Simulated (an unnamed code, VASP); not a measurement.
# Nb (bcc) in two plane-wave programs

Wanted: the spread between two codes on one cell, functional and k mesh. The cell is taken from a series of runs on this material, whose earlier steps may have relaxed, scaled, displaced or heated it; both programs get it as it stands.

Main program and level: unnamed code; plane waves, with VASP 6.6.1 beside it; PBE0.

**1. The starting structure**

It takes space group Im-3m (No. 229, cubic). The conventional cell has a = 3.309 Å, b = 3.309 Å, c = 3.309 Å, α = 90.00°, β = 90.00°, γ = 90.00°. Nb has 8 Nb at 2.87 Å nearest.

**2. The unnamed code: single point, PBE0**

The unnamed code runs on its default PAW (the set named soft_2) files.

With cell and atoms fixed, the geometry can't cause a difference; cores, projectors, grids and the points listed under the comparison can.

input.yaml reads:

```yaml
crystal:
  lattice:
    - [-1.6545825472, 1.6545825472, 1.6545825472]
    - [1.6545825472, -1.6545825472, 1.6545825472]
    - [1.6545825472, 1.6545825472, -1.6545825472]
  atoms:
    - { symbol: Nb, position: [0.0, 0.0, 0.0] }
basis:
  ecutwfc: 420
  xc_grid: 2
hamiltonian:
  xc: pbe0
kpoints:
  mp_grid: { grid: [9, 9, 9] }
scf:
  occupations: { method: fermi_dirac, width: 0.05 }
  max_iter: 150
output:
  forces: true
  stress: true
checkpoint:
  write: "../pbe0.run"
  compress: false
  write_wavefunctions: false
  write_every: 100000
```

Launch:

```bash
dft run input.yaml --threads 4 --pin off --max-ram 9420MiB --backend cpu --events-out ev --progress --plain --runs-dir out
```

Numbers of over 12 decimals in the logs are rounded to 6 here.

The program printed:

```text
Warning: output.stress: scf.convergence.dr2_threshold = 1e-7 eV (the SCF's general default) is looser than the 1e-10 eV advised for a printed stress (1e-10 eV for each atom of the cell: 1). What an SCF threshold leaves in a stress goes as its square root, and in the free energy as the threshold itself, and one threshold admits the most on a small cell: [figures from the program's tests cut] Set scf.convergence.dr2_threshold to 1e-10 eV or tighter. The threshold is an SCF's pass mark: one that does not reach it within its budget of iterations ends unconverged, or closes short of it on a stop that the run arms, and scf.convergence.dr2_threshold's page says what that costs each kind of run
Warning: output.stress: scf.exx.energy_threshold = 1e-6 eV is looser than the 1e-8 eV advised for a stress under a hybrid functional (1e-8 eV for each atom of the cell: 1). Every SCF of the exchange loop can meet its threshold on dr2 while the loop round them stops early: no threshold on dr2 bounds what that leaves in the stress. Set scf.exx.energy_threshold to 1e-8 eV or tighter. The threshold is the loop's pass mark: a loop that does not reach it within its budget of cycles ends unconverged, and scf.exx.energy_threshold's page has the law
Engine: dft, aarch64-unknown-linux-gnu
Pseudopotentials: kind: paw
Pseudopotential: Nb, paw, valence charge 13, recommended cutoff 420 eV (normal), Nb.paw
Functional definition: PBE0
  parameter a = 0.25
  parameter kappa = 0.804
  parameter beta = 0.066725
  exchange = (1 - a)*pbe_x(kappa = kappa, mu = beta*pi^2/3) + a*exact_x
  correlation = pbe_c(beta = beta)
Crystal: 1 atoms, lattice volume = 18.119 Å³
Basis set: ecut = 420 eV, 369 PW (Γ), exchange–correlation on 40×40×40 points (8 copies of the dense FFT grid, shifted against one another)
Bands: 11, of which v1, the nominal top of the filled ones, is band 7 counted from 1 (6 counted from 0)
Symmetry: 48 space group operations
Space group: Im-3m (ITA 229), of the structure as read, at distance tolerance 2.6e-5 Å
k-points: 35 of 729
Non-local potential: Nb, projectors of the file, l = 0: 3, l = 1: 2, l = 2: 2, l = 3: 1
PAW form: soft (Blöchl's): semilocal exchange-correlation on the pseudo side does not see the compensation charge
PAW frozen core: Nb, regenerated for the run's functional, and the local potential with it (the file was generated under x = pbe(κ = 0.804, μ = 0.219515), c = pbe(β = 0.066725))
PAW one-centre angular grid: Nb, 590 points (default); XC on 64 Gauss nodes
Initial density: superposition of atomic densities (neutral atoms: chi_scale 0, normalization atom), corrected by the library's trained network
Initial wavefunctions: pseudopotential atomic-orbital guess
Functional: x = pbe(κ = 0.804, μ = 0.219515), c = pbe(β = 0.066725), warm-up for x = 0.75 pbe(κ = 0.804, μ = 0.219515) + 0.25 exact, c = pbe(β = 0.066725)
SCF iter   1: F=—  HF=-4552.300223 eV  |F-HF|=—  |Δ(HF+E_count)|=         —  Δρ=4.38e-3  dr2=2.78e-3  ethr=1.77e-3  ⟨swp⟩=6.7  Hψ=1541  notcnv=0
preconditioner: auto → none  [metal: Δε(μ)=0.082 eV  Ē_g=7.608 eV  σ=0.050 eV  W_gap=0.35  n_scr=0 (ndim 8)  ℏωp=19.5 eV  f_vac=0.000  D(μ)=1.52/eV (n_scr^D=18)]
iter 2 solved again at ethr=1.40e-6 eV; its pass at ethr=2.14e-5 eV (dr2=1.83e-4 eV) is discarded
SCF iter   2: F=—  HF=-4552.299651 eV  |F-HF|=—  |Δ(HF+E_count)|=   5.72e-4  Δρ=1.50e-3  dr2=1.83e-4  ethr=1.40e-6  ⟨swp⟩=2.0  Hψ=1516  notcnv=0
SCF iter   3: F=—  HF=-4552.299672 eV  |F-HF|=—  |Δ(HF+E_count)|=   2.07e-5  Δρ=5.52e-4  dr2=2.46e-5  ethr=1.40e-6  ⟨swp⟩=2.0  Hψ=620  notcnv=0
SCF iter   4: F=—  HF=-4552.299676 eV  |F-HF|=—  |Δ(HF+E_count)|=   4.45e-6  Δρ=2.23e-5  dr2=2.22e-8  ethr=1.89e-7  ⟨swp⟩=2.0  Hψ=1240  notcnv=0
SCF iter   5: F=-4552.299676 eV  HF=-4552.299676 eV  |F-HF|=1.26e-10  |Δ(HF+E_count)|=   3.52e-9  Δρ=2.09e-6  dr2=3.18e-10  ethr=1.71e-10  ⟨swp⟩=3.0  Hψ=695  notcnv=0
SCF 1 converged in 5 iterations: F = -4552.299676 eV  dr2 = 3.18e-10
  greatest PAW one-centre occupation: 0.998 electrons in one spin orbital (limit 2), on the Nb atom at site 0 (counted from 0), in its partial waves of l = 0
Initial density: handed on by an earlier stage of this run
Initial wavefunctions: those handed on with the density
Functional: x = 0.75 pbe(κ = 0.804, μ = 0.219515) + 0.25 exact, c = pbe(β = 0.066725)
Frozen-core exchange: fock
iter 1 solved again at ethr=1.77e-4 eV; its pass at ethr=1.00e-1 eV (dr2=2.30e-2 eV) is discarded
SCF iter   1: F=—  HF=-4553.839036 eV  |F-HF|=—  |Δ(HF+E_count)|=         —  Δρ=1.04e-2  dr2=3.04e-2  ethr=1.77e-4  ⟨swp⟩=3.6  Hψ=1655  notcnv=0
preconditioner: auto → none  [metal: Δε(μ)=0.117 eV  Ē_g=9.369 eV  σ=0.050 eV  W_gap=0.49  n_scr=0 (ndim 8)  ℏωp=19.5 eV  f_vac=0.000  D(μ)=0.80/eV (n_scr^D=12)]
SCF iter   2: F=—  HF=-4553.827791 eV  |F-HF|=—  |Δ(HF+E_count)|=   1.12e-2  Δρ=2.03e-3  dr2=4.97e-3  ethr=1.77e-4  ⟨swp⟩=3.0  Hψ=872  notcnv=0
SCF iter   3: F=—  HF=-4553.827633 eV  |F-HF|=—  |Δ(HF+E_count)|=   1.58e-4  Δρ=8.80e-4  dr2=4.18e-3  ethr=4.41e-6  ⟨swp⟩=3.0  Hψ=759  notcnv=0
[...]
SCF 2 converged in 6 iterations: F = -4553.827618 eV  dr2 = 9.97e-10
  greatest PAW one-centre occupation: 0.999 electrons in one spin orbital (limit 2), on the Nb atom at site 0 (counted from 0), in its partial waves of l = 0
hybrid outer 1: dexx = +9.228e-3 eV, tail = 1.24e-2 eV
Frozen-core exchange: fock
[...]
preconditioner: auto → none  [metal: Δε(μ)=0.175 eV  Ē_g=9.341 eV  σ=0.050 eV  W_gap=0.49  n_scr=0 (ndim 8)  ℏωp=19.5 eV  f_vac=0.000  D(μ)=0.46/eV (n_scr^D=0)]
[...]
SCF 3 stopped early in 3 iterations: F = -4553.841222 eV  dr2 = 1.86e-5
hybrid outer 2: dexx = +1.191e-3 eV, tail = 8.81e-4 eV, Δε = 1.99e-1 eV (about 1.47e-2 eV left of the loop's levels)
Frozen-core exchange: fock
SCF iter   1: F=—  HF=-4553.841143 eV  |F-HF|=—  |Δ(HF+E_count)|=         —  Δρ=9.94e-5  dr2=6.19e-6  ethr=1.45e-6  ⟨swp⟩=3.6  Hψ=888  notcnv=0
preconditioner: auto → none  [insulator: Δε(μ)=0.210 eV  Ē_g=9.319 eV  σ=0.050 eV  W_gap=0.51  n_scr=0 (ndim 8)  ℏωp=19.5 eV  f_vac=0.000  D(μ)=0.39/eV (n_scr^D=0)]
SCF iter   2: F=—  HF=-4553.841142 eV  |F-HF|=—  |Δ(HF+E_count)|=   5.57e-7  Δρ=3.27e-5  dr2=5.02e-6  ethr=1.02e-8  ⟨swp⟩=3.0  Hψ=754  notcnv=0
SCF iter   3: F=—  HF=-4553.841270 eV  |F-HF|=—  |Δ(HF+E_count)|=   1.27e-4  Δρ=3.81e-5  dr2=4.66e-7  ethr=4.64e-10  ⟨swp⟩=4.0  Hψ=1004  notcnv=0  defer=1
SCF iter   4: F=—  HF=-4553.841269 eV  |F-HF|=—  |Δ(HF+E_count)|=   1.38e-7  Δρ=3.88e-6  dr2=1.73e-7  ethr=4.64e-10  ⟨swp⟩=3.0  Hψ=836  notcnv=0
SCF iter   5: F=—  HF=-4553.841270 eV  |F-HF|=—  |Δ(HF+E_count)|=   6.82e-7  Δρ=6.26e-6  dr2=3.53e-8  ethr=5.13e-12  ⟨swp⟩=4.1  Hψ=1084  notcnv=0  defer=1
SCF iter   6: F=—  HF=-4553.841270 eV  |F-HF|=—  |Δ(HF+E_count)|=   1.93e-9  Δρ=2.86e-7  dr2=3.03e-8  ethr=5.13e-12  ⟨swp⟩=3.0  Hψ=836  notcnv=0
Mixer restart at iter 6: flushing history
SCF iter   7: F=-4553.841270 eV  HF=-4553.841270 eV  |F-HF|=2.29e-10  |Δ(HF+E_count)|=   9.72e-8  Δρ=2.55e-6  dr2=6.63e-9  ethr=1.00e-12  ⟨swp⟩=3.3  Hψ=812  notcnv=0
SCF 4 converged in 7 iterations: F = -4553.841270 eV  dr2 = 6.63e-9
  Residual-converged pass: ⟨swp⟩=1.7  Hψ=417  notcnv=0  max |occ|·‖R‖ = 2.3e-6 eV (tolerance 2.4e-6 eV)  dr2=6.63e-9  dr2_onsite=3.49e-11  max |Δocc| = 2.7e-14
hybrid outer 3: dexx = +6.122e-6 eV, tail = 2.61e-6 eV, Δε = 2.07e-2 eV (about 5.92e-4 eV left of the loop's levels)
Frozen-core exchange: fock
SCF iter   1: F=—  HF=-4553.841270 eV  |F-HF|=—  |Δ(HF+E_count)|=         —  Δρ=3.82e-6  dr2=2.46e-9  ethr=1.03e-9  ⟨swp⟩=4.4  Hψ=858  notcnv=0
preconditioner: auto → none  [insulator: Δε(μ)=0.220 eV  Ē_g=9.319 eV  σ=0.050 eV  W_gap=0.52  n_scr=0 (ndim 8)  ℏωp=19.5 eV  f_vac=0.000  D(μ)=0.40/eV (n_scr^D=0)]
SCF iter   2: F=-4553.841270 eV  HF=-4553.841270 eV  |F-HF|=1.36e-10  |Δ(HF+E_count)|=   4.11e-9  Δρ=2.30e-6  dr2=6.25e-10  ethr=7.97e-12  ⟨swp⟩=2.2  Hψ=623  notcnv=0  defer=6
SCF 5 converged in 2 iterations: F = -4553.841270 eV  dr2 = 6.25e-10
  Residual-converged pass: ⟨swp⟩=2.0  Hψ=592  notcnv=0  max |occ|·‖R‖ = 2.2e-6 eV (tolerance 2.4e-6 eV)  dr2=6.26e-10  dr2_onsite=2.72e-11  max |Δocc| = 1.1e-13
hybrid outer 4: dexx = +6.485e-9 eV, tail = 1.31e-9 eV, Δε = 4.52e-4 eV (about 1.34e-4 eV left of the loop's levels), ΔF = 6.47e-32 eV/Å (tail 1.92e-32)
hybrid SCF converged: 4 outer / 18 inner (+5 warm-up), last move |dexx| = 6.49e-9 eV, tail = 1.31e-9 eV
Stability not checked: this state was not tested for a lower state beside it, because the functional holds exact exchange (a hybrid, or Hartree-Fock), whose exchange loop this test does not read (fock_operator; see scf.lower_state_search)
Free energy (F): -4553.841270 eV
Frozen-core exchange: fock
Harris-Foulkes:  -4553.841270 eV  (|F-HF|=1.36e-10)
Internal energy: -4553.838131 eV  (E = F + TS)
E sigma→0 (E₀):  -4553.839700 eV
Entropy (-TS):   -0.003140 eV (-3.140 meV/atom)
Fermi energy:    17.482849 eV
--- Per-component energies (eV) ---
  E_band       = -99.414099
  E_kinetic    = 393.874290
  E_local      = -691.280104  (includes V_loc(G=0)·N_el)
  E_nonlocal   = 118.109920
  E_hartree    = 213.839649
  E_xc         = -135.688247
  E_vxc        = -164.428250  (∫ρ·V_xc dr)
  E_exx        = -41.271066  (= α·E_x^exact, valence–valence)
  E_paw        = -3072.879687  (= ΣΔE_a)
  E_vpaw       = -100.827046  (= ΣTr[D̂ρ^β])
  E_aug_tail   = 0.000006  (compensation charges beyond the density's cutoff)
  E_ewald      = -1338.135183
  E_core_change = -0.407707  (= ΣΔE_core)
  E_smearing   = -0.003140  (= −TS)
  E_closure    = -0.000000  (closes the sum)
  Σ components = -4553.841270   (vs F -4553.841270, Δ=-9.09e-13)
--- Forces (eV/Å), atoms counted from 1 ---
  atom   1  Nb     0.00000000    -0.00000000     0.00000000
  max |Σ_I F_I| component: 4.93e-32 eV/Å
--- Stress (GPa, compression-positive) ---
       -3.637768       0.000000      -0.000000
        0.000000      -3.637768      -0.000000
        0.000000      -0.000000      -3.637768
  P = ⅓ Tr σ = -3.6378 GPa (-36.378 kbar)
--- Band table (eV; the first three rows and the last of 35) ---
  k-point 0: bands = ["-41.0908", "-14.8973", "-14.8973", "-14.8973", "10.2196", "18.5471", "18.5471", "18.5471", "22.0285"]
  k-point 1: bands = ["-41.0596", "-15.0898", "-14.9541", "-14.8989", "10.7799", "17.9900", "18.2630", "19.0588", "21.5448"]
  k-point 2: bands = ["-40.9794", "-15.5584", "-15.0942", "-14.9009", "12.1215", "16.6047", "17.2694", "20.5776", "21.3121"]
  k-point 34: bands = ["-40.6410", "-15.9120", "-15.8749", "-15.8749", "13.0255", "13.1000", "23.4048", "23.4048", "24.1194"]
  guard bands above this table: 2 of the run's 11 bands. The solve was not asked for them (output.publish_guard_bands: true or output.eigenvalues: true publishes all)
```

Wall time 80 s (4 threads of Arm Neoverse V2, overloaded host).

The column dr2 measures how far the density is from self-consistency, as an energy; F and HF (Harris–Foulkes) agree once it is small.

The run ends at a pressure of -3.64 GPa.

**3. VASP: single point, PBE0**

The same cell, functional, mesh and smearing now go to VASP, with its own data sets.

Lines of VASP's logs that name or quote its potential files are left out.

The run reads the wave functions of an earlier VASP run, which isn't shown here.

INCAR reads:

```
SYSTEM = Nb
PREC = Accurate
ENCUT = 400
EDIFF = 1E-06
NELM = 100
ISMEAR = -1
SIGMA = 0.05
LREAL = .FALSE.
ALGO = Normal
LHFCALC = .TRUE.
AEXX = 0.25
GGA = PE
LASPH = .TRUE.
NBANDS = 12
PRECFOCK = Fast
LORBIT = 11
LWAVE = .FALSE.
LCHARG = .FALSE.
KPAR = 8
ISIF = 2
```

POSCAR reads:

```
Nb
1.0
   -1.6545825472      1.6545825472      1.6545825472
    1.6545825472     -1.6545825472      1.6545825472
    1.6545825472      1.6545825472     -1.6545825472
Nb
1
Direct
    0.0000000000      0.0000000000      0.0000000000
```

KPOINTS reads:

```
Automatic mesh
0
Gamma
9 9 9
0 0 0
```

PAW data sets: Nb_sv (PBE family, release 64).

Launch:

```bash
mpirun -np 8 vasp_std
```

The program printed:

```text
[banner, memory and clock lines left out]
running    8 mpi-ranks, on    1 nodes
 distrk:  each k-point on    1 cores,    8 groups
 distr:  one band on    1 cores,    1 groups

 POSCAR found type information on POSCAR Nb
 POSCAR found :  1 types and       1 ions
|                                                                             |
|           W    W    AA    RRRRR   N    N  II  N    N   GGGG   !!!           |
|           W    W   A  A   R    R  NN   N  II  NN   N  G    G  !!!           |
|           W    W  A    A  R    R  N N  N  II  N N  N  G       !!!           |
|           W WW W  AAAAAA  RRRRR   N  N N  II  N  N N  G  GGG   !            |
|           WW  WW  A    A  R   R   N   NN  II  N   NN  G    G                |
|           W    W  A    A  R    R  N    N  II  N    N   GGGG   !!!           |
|                                                                             |
|     For optimal performance we recommend to set                             |
|       NCORE = 2 up to number-of-cores-per-socket                            |
|     NCORE specifies how many cores store one orbital (NPAR=cpu/NCORE).      |
|     This setting can greatly improve the performance of VASP for DFT.       |
|     The default, NCORE=1 might be grossly inefficient on modern             |
|     multi-core architectures or massively parallel machines. Do your        |
|     Unfortunately you need to use the default for GW and RPA                |
|     calculations (for HF NCORE is supported but not extensively tested      |
|     yet).                                                                   |
|                                                                             |

 LDA part: xc-table for (Slater+PW92), standard interpolation
 found WAVECAR, reading the header
 POSCAR, INCAR and KPOINTS ok, starting setup
 FFT: planning ... GRIDC
 FFT: planning ... GRID_SOFT
 FFT: planning ... GRID
 reading WAVECAR
 the WAVECAR file was read successfully
 initial charge from wavefunction
 entering main loop
       N       E                     dE             d eps       ncg     rms          rms(c)
DAV:   1    -0.129338320874E+02   -0.12934E+02   -0.22694E-01  1224   0.535E+00    0.152E+00
DAV:   2    -0.129397399487E+02   -0.59079E-02   -0.79694E-03  1028   0.115E+00    0.824E-01
DAV:   3    -0.129371597893E+02    0.25802E-02   -0.49130E-03  1300   0.858E-01    0.340E-01
DAV:   4    -0.129368534730E+02    0.30632E-03   -0.12017E-03  1344   0.372E-01    0.142E-01
DAV:   5    -0.129368275415E+02    0.25931E-04   -0.14005E-04  1304   0.108E-01    0.693E-02
DAV:   6    -0.129368207332E+02    0.68083E-05   -0.15191E-05  1200   0.326E-02    0.387E-02
DAV:   7    -0.129368188642E+02    0.18690E-05   -0.25612E-06   936   0.166E-02    0.228E-02
DAV:   8    -0.129368187813E+02    0.82932E-07   -0.63999E-07   492   0.102E-02
   1 F= -.12936819E+02 E0= -.12935456E+02  d E =-.272501E-02
```

From OUTCAR (step 3):

```text
ion  position               nearest neighbor table
   1  0.000  0.000  0.000-

  LATTYP: Found a body centered cubic cell.
 ALAT       =     3.3091650944

 Subroutine GETGRP returns: Found 48 space group operations
 (whereof 48 operations were pure point group operations)

The static configuration has the point symmetry O_h .

 Found     35 irreducible k-points:

   k-points           NKPTS =     35   k-points in BZ     NKDIM =    729   number of bands    NBANDS=     12

   dimension x,y,z NGX =    20 NGY =   20 NGZ =   20
   dimension x,y,z NGXF=    40 NGYF=   40 NGZF=   40

   ENCUT  =  400.0 eV  29.40 Ry    5.42 a.u.   4.67  4.67  4.67*2*pi/ulx,y,z

   NELECT =      13.0000    total number of electrons

 k-points in reciprocal lattice and weights: Automatic mesh
   0.00000000  0.00000000  0.00000000       0.001
   0.11111111  0.00000000  0.00000000       0.016
   0.22222222  0.00000000  0.00000000       0.016
   0.33333333  0.00000000  0.00000000       0.016
   0.44444444  0.00000000  0.00000000       0.016
   0.11111111  0.11111111  0.00000000       0.033
   0.22222222  0.11111111  0.00000000       0.066
   0.33333333  0.11111111  0.00000000       0.066
   0.44444444  0.11111111  0.00000000       0.033
[...]
-0.44444444 -0.44444444  0.33333333       0.011
  -0.44444444  0.44444444  0.44444444       0.008

  exchange ACFDT corr.  =         0.00000000  see jH, gK, PRB 81, 115126

 average (electrostatic) potential at core
       1 -71.3514

 E-fermi :  10.9433

 k-point     1 :       0.0000    0.0000    0.0000
  band No.  band energies     occupation
      1     -47.6869      2.00000
      2     -21.4839      2.00000
      3     -21.4839      2.00000
      4     -21.4839      2.00000
      5       3.6347      2.00000
      6      11.9741      0.00000
      7      11.9741      0.00000
      8      11.9741      0.00000
      9      15.4710      0.00000
     10      15.4710      0.00000
    ...

 k-point     2 :       0.1111    0.0000    0.0000
  band No.  band energies     occupation
      1     -47.6558      2.00000
      2     -21.6757      2.00000
      3     -21.5401      2.00000
      4     -21.4852      2.00000
      5       4.1963      2.00000
      6      11.4644      0.00006
      7      11.7274      0.00000
      8      12.5009      0.00000
      9      14.9913      0.00000
     10      15.4497      0.00000
    ...

 k-point     3 :       0.2222    0.0000    0.0000
  band No.  band energies     occupation
    ...
      3     -21.6795      2.00000
      4     -21.4873      2.00000
      5       5.5411      2.00000
      6      10.0503      2.00000
      7      10.6873      1.98814
      8      14.0272      0.00000
      9      14.7567      0.00000
     10      15.5048      0.00000
     11      26.9449      0.00000
     12      28.6951      0.00000

  Total       -0.5265425     -0.5265425     -0.5265425      0.0000000      0.0000000      0.0000000
  in kB      -46.5606167    -46.5606167    -46.5606167      0.0000000      0.0000000      0.0000000
  external PRESSURE =     -46.5606167 kB  Pullay stress =       0.0000000 kB

  energy-cutoff  :      400.00
  volume of cell :       18.12
      direct lattice vectors                 reciprocal lattice vectors
    -1.654582547  1.654582547  1.654582547     0.000000000  0.302191027  0.302191027
     1.654582547 -1.654582547  1.654582547     0.302191027  0.000000000  0.302191027
     1.654582547  1.654582547 -1.654582547     0.302191027  0.302191027  0.000000000

 POSITION                                       TOTAL-FORCE (eV/Angst)
 -----------------------------------------------------------------------------------
      0.00000      0.00000      0.00000        -0.000000      0.000000     -0.000000
 -----------------------------------------------------------------------------------
    total drift:                                0.000000     -0.000000     -0.000000

  FREE ENERGIE OF THE ION-ELECTRON SYSTEM (eV)
  ---------------------------------------------------
  free  energy   TOTEN  =       -12.9368187813 eV

  energy  without entropy=      -12.9340937751  energy(sigma->0) =      -12.93545628

 total charge
# of ion       s       p       d       tot
------------------------------------------
    1        2.212   6.008   2.469  10.689

[... 3 further parts left out ...]
```

The run ends at a pressure of -4.66 GPa.

**4. Comparison**

Known differences besides the potentials themselves: exact exchange at q = 0 is treated differently, which shows on coarse meshes; VASP keeps PBE cores, the unnamed code makes them for the functional; the cutoff is 420 eV in the unnamed code and 400 eV in VASP; VASP takes a coarser grid for exact exchange (PRECFOCK = Fast). Total energies have different zeros and are not compared.

Compared:

| quantity | unnamed code | VASP | difference |
| --- | --- | --- | --- |
| pressure (GPa) | -3.64 | -4.66 | +1.02 |

**5. Outcome**

```
difference in pressure (single point, PBE0) : 1.0 GPa
```

**Reading.** The difference in pressure is 1.0 GPa (single point, PBE0), at about the 1 GPa picked in this series as the mark of a large difference. What causes the difference of the single point, PBE0 pair stays open here. Such differences can come from data sets, numerical settings and the points named under the comparisons, not from the functional's error against experiment.

[Lines on the potential files, build, host, timing and source positions are cut from VASP's logs without a mark.]

[Logs are printed without paths, hosts, clocks, repeated set-up lines and the standing remarks that a program may print on its own settings, such as how far it seeks lower states.]

[Hosts, paths, dates, database ids (printed as entryN), source tags and the programs' standing remarks are cut or masked in the printed files.]

[VASP runs that did not converge can be left out without a line of their own.]
